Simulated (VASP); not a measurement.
# Relaxed cell of TiNi: a test of cutoff and mesh, part 2 of 2

Aim: test the relaxed volume of TiNi against cutoff and mesh. The starting structure is a computed structure from the Materials Project.

VASP 6.6.1.

Results so far: reference 13.08 Å³ an atom; a cutoff of 270 eV 12.97 Å³ an atom; a 5×5×5 mesh 13.14 Å³ an atom.

## (5) Relaxation with a cutoff of 600 eV

Level of this step: PBEsol, spin-polarised from a ferromagnetic start; plane waves and PAW (Ni, Ti_sv) (VASP).

Against step 2 the input has ENCUT = 600.

Input file INCAR:

```
SYSTEM = TiNi
PREC = Accurate
ENCUT = 600
EDIFF = 1E-06
NELM = 100
ISMEAR = 1
SIGMA = 0.1
LREAL = .FALSE.
ALGO = Normal
GGA = PS
NBANDS = 18
ISPIN = 2
MAGMOM = 1 1
LMAXMIX = 4
LORBIT = 11
LWAVE = .FALSE.
LCHARG = .FALSE.
KPAR = 2
IBRION = 2
NSW = 50
ISIF = 3
EDIFFG = -0.01
```

Input file POSCAR:

```
TiNi
1.0
    2.9880661300      0.0000000000      0.0000000000
    0.0000000000      2.9880661300      0.0000000000
    0.0000000000      0.0000000000      2.9880661300
Ni Ti
1 1
Direct
    0.0000000000      0.0000000000      0.0000000000
    0.5000000000      0.5000000000      0.5000000000
```

Input file KPOINTS:

```
Automatic mesh
0
Gamma
10 10 10
0 0 0
```

Potentials, in the order of the species: Ni and Ti_sv (PBE family, release 64).

Started as:

```
$ mpirun -np 2 vasp_std
```

Output:

```text
[... set-up lines as in an earlier step ...]
 entering main loop
       N       E                     dE             d eps       ncg     rms          rms(c)
DAV:   1     0.176546845042E+03    0.17655E+03   -0.12203E+04  4144   0.177E+03
DAV:   2    -0.270157075427E+01   -0.17925E+03   -0.17464E+03  4058   0.374E+02
DAV:   3    -0.169584757236E+02   -0.14257E+02   -0.14051E+02  6164   0.102E+02
DAV:   4    -0.175570558958E+02   -0.59858E+00   -0.59267E+00  4962   0.170E+01
[...]
DAV:  13    -0.152064621493E+02    0.12371E-03   -0.73232E-04  5114   0.281E-01    0.395E-02
DAV:  14    -0.152064521468E+02    0.10003E-04   -0.48751E-05  4812   0.710E-02    0.194E-02
DAV:  15    -0.152064512493E+02    0.89745E-06   -0.13832E-06  3320   0.126E-02
   1 F= -.15206451E+02 E0= -.15206335E+02  d E =-.152065E+02  mag=    -0.0010
[... from here on, the cycles between the ionic steps are left out ...]
   2 F= -.15201865E+02 E0= -.15201777E+02  d E =0.458658E-02  mag=    -0.0000
   3 F= -.15211747E+02 E0= -.15211631E+02  d E =-.529577E-02  mag=    -0.0000
   4 F= -.15211745E+02 E0= -.15211630E+02  d E =-.529394E-02  mag=    -0.0000
   5 F= -.15209246E+02 E0= -.15209140E+02  d E =-.279431E-02  mag=     0.0000
   6 F= -.15211723E+02 E0= -.15211607E+02  d E =-.527134E-02  mag=     0.0000
   7 F= -.15211739E+02 E0= -.15211621E+02  d E =-.528744E-02  mag=     0.0000
   8 F= -.15211635E+02 E0= -.15211517E+02  d E =0.103899E-03  mag=    -0.0000
   9 F= -.15211748E+02 E0= -.15211632E+02  d E =-.965963E-05  mag=     0.0000
[...]
reached required accuracy - stopping structural energy minimisation
```

Run time: 2.5 min. Hardware: 2 MPI ranks of AMD EPYC 7R43, shared host; peak memory 0.33 GiB; 4.9 min of CPU time.

From OUTCAR (step 5):

```text
  Total       -0.0047119     -0.0047119     -0.0047119      0.0000000      0.0000000      0.0000000
  in kB       -0.2884627     -0.2884627     -0.2884627      0.0000000      0.0000000      0.0000000
  external PRESSURE =      -0.2884627 kB  Pullay stress =       0.0000000 kB

 POSITION                                       TOTAL-FORCE (eV/Angst)
 -----------------------------------------------------------------------------------
     -0.00000      0.00000      2.96898        -0.000000      0.000000      0.000000
      1.48449      1.48449      1.48449         0.000000     -0.000000      0.000000
 -----------------------------------------------------------------------------------
    total drift:                                0.000000      0.000000     -0.000000

  FREE ENERGIE OF THE ION-ELECTRON SYSTEM (eV)
  ---------------------------------------------------
  free  energy   TOTEN  =       -15.2117483489 eV

  energy  without entropy=      -15.2113985597  energy(sigma->0) =      -15.21163175

 magnetization (x)
# of ion       s       p       d       tot
------------------------------------------
    1       -0.000   0.000   0.000   0.000
    2        0.000  -0.000   0.000   0.000
--------------------------------------------------
tot          0.000  -0.000   0.000   0.000

[... 2 parts as in an earlier step ...]

[... 2 further parts left out ...]
[key lines of the parts left out:]
E-fermi :   9.7519
```

Logs of long relaxations may skip ionic steps without a mark.

With a cutoff of 600 eV the cell ends at 13.086 Å³ an atom, +0.07 % from the reference.

## (6) Relaxation with a 14×14×14 mesh

Against step 2 the input has a 14×14×14 mesh.

Changes to INCAR since step 5:

```diff
@@ -2,3 +2,3 @@
 PREC = Accurate
-ENCUT = 600
+ENCUT = 450
 EDIFF = 1E-06
```

POSCAR is that of step 5.

Input file KPOINTS:

```
Automatic mesh
0
Gamma
14 14 14
0 0 0
```

Started as:

```
$ mpirun -np 2 vasp_std
```

Output:

```text
[... set-up lines as in an earlier step ...]
 entering main loop
       N       E                     dE             d eps       ncg     rms          rms(c)
DAV:   1     0.161861616042E+03    0.16186E+03   -0.10151E+04  8840   0.145E+03
DAV:   2    -0.363631704013E+01   -0.16550E+03   -0.16102E+03  8786   0.342E+02
DAV:   3    -0.170459704333E+02   -0.13410E+02   -0.13199E+02 13298   0.942E+01
DAV:   4    -0.175734820875E+02   -0.52751E+00   -0.52305E+00 10420   0.156E+01
[...]
DAV:  13    -0.151956491362E+02    0.24427E-04   -0.26305E-04 11346   0.158E-01    0.459E-02
DAV:  14    -0.151956413256E+02    0.78105E-05   -0.29664E-05 11090   0.658E-02    0.185E-02
DAV:  15    -0.151956406338E+02    0.69182E-06   -0.22539E-06  7834   0.157E-02
   1 F= -.15195641E+02 E0= -.15195610E+02  d E =-.151956E+02  mag=    -0.0003
[...]
N       E                     dE             d eps       ncg     rms          rms(c)
DAV:   1    -0.159661409152E+02   -0.77050E+00   -0.11486E+01  9780   0.469E+01    0.852E+00
[...]
2 F= -.15192269E+02 E0= -.15192141E+02  d E =0.337124E-02  mag=    -0.0000
 trial-energy change:    0.003371  1 .order    0.002791   -0.026555    0.032137
 step:   0.4378(harm=  0.4524)  dis= 0.00000  next Energy=   -15.201405 (dE=-0.576E-02)
[...]
N       E                     dE             d eps       ncg     rms          rms(c)
DAV:   1    -0.154438562697E+02   -0.25159E+00   -0.36866E+00  9712   0.276E+01    0.460E+00
DAV:   2    -0.159121370263E+02   -0.46828E+00   -0.47436E+00  9204   0.290E+01    0.102E+01
DAV:   3    -0.152193478184E+02    0.69279E+00   -0.43627E+00 11000   0.241E+01    0.156E+00
DAV:   4    -0.152024445628E+02    0.16903E-01   -0.59480E-02 11646   0.246E+00    0.798E-01
DAV:   5    -0.152000893740E+02    0.23552E-02   -0.11759E-02 13038   0.808E-01    0.404E-01
DAV:   6    -0.152011206321E+02   -0.10313E-02   -0.25594E-03 12100   0.345E-01    0.217E-01
DAV:   7    -0.152011128852E+02    0.77469E-05   -0.13757E-03 12644   0.364E-01    0.333E-02
DAV:   8    -0.152011207949E+02   -0.79097E-05   -0.70171E-05 10410   0.682E-02    0.796E-03
DAV:   9    -0.152011209644E+02   -0.16952E-06   -0.36170E-06 10246   0.177E-02
   3 F= -.15201121E+02 E0= -.15201047E+02  d E =-.548033E-02  mag=     0.0000
[...]
reached required accuracy - stopping structural energy minimisation
```

The job ended after 1.9 min (2 MPI ranks; peak memory 0.35 GiB; 3.8 min of CPU time).

From OUTCAR (step 6):

```text
  Total       -0.0192715     -0.0192715     -0.0192715      0.0000000      0.0000000     -0.0000000
  in kB       -1.1798230     -1.1798230     -1.1798230      0.0000000      0.0000000     -0.0000000
  external PRESSURE =      -1.1798230 kB  Pullay stress =       0.0000000 kB

 POSITION                                       TOTAL-FORCE (eV/Angst)
 -----------------------------------------------------------------------------------
      0.00000      0.00000      0.00000         0.000000     -0.000000      0.000000
      1.48447      1.48447      1.48447        -0.000000      0.000000      0.000000
 -----------------------------------------------------------------------------------
    total drift:                                0.000000      0.000000     -0.000000

  FREE ENERGIE OF THE ION-ELECTRON SYSTEM (eV)
  ---------------------------------------------------
  free  energy   TOTEN  =       -15.2011209644 eV

  energy  without entropy=      -15.2008987226  energy(sigma->0) =      -15.20104688

[... 2 parts as in an earlier step ...]

[... 3 further parts left out ...]
[key lines of the parts left out:]
E-fermi :   9.6965
```

With a 14×14×14 mesh the cell ends at 13.085 Å³ an atom, +0.06 % from the reference.

## (7) The runs compared

```tsv
run	volume (Å³/atom)	change (%)	pressure left (GPa)	core minutes
reference	13.077	-	-0.12	2.4
a cutoff of 270 eV	12.965	-0.85	-0.08	1.3
a 5×5×5 mesh	13.137	0.46	0.01	0.56
a cutoff of 600 eV	13.086	0.07	-0.03	4.9
a 14×14×14 mesh	13.085	0.06	-0.12	3.8
```

Core minutes are wall time times ranks, summed over the relaxations behind a row (those for a bulk modulus apart), on shared hosts.

## (8) Summary of results

- volume of the reference: 13.08 Å³/atom
- volume against the reference, a cutoff of 270 eV: -0.85 %
- volume against the reference, a 5×5×5 mesh: +0.46 %
- volume against the reference, a cutoff of 600 eV: +0.07 %
- volume against the reference, a 14×14×14 mesh: +0.06 %

In words: The volume moves most with a cutoff of 270 eV: -0.85 % against the reference (450 eV, 10×10×10 mesh). On finer settings it changes by +0.07 % with a cutoff of 600 eV and +0.06 % with a 14×14×14 mesh. The relaxations stop with up to 0.12 GPa left, which at a bulk modulus of 50 GPa, to name a scale, is 0.24 % of the volume. A cell that shrinks at the lower cutoff is the usual mark of Pulay stress, the error that a plane-wave basis makes when it is kept while the volume changes. Further runs on this material are not shown.

[Lines on the potential files, build, host, timing and source positions are cut from VASP's logs without a mark.]

[Logs are printed without paths, hosts, clocks, repeated set-up lines and the standing remarks that a program may print on its own settings, such as how far it seeks lower states.]

[Hosts, paths, dates, database ids (printed as entryN), source tags and the programs' standing remarks are cut or masked in the printed files.]
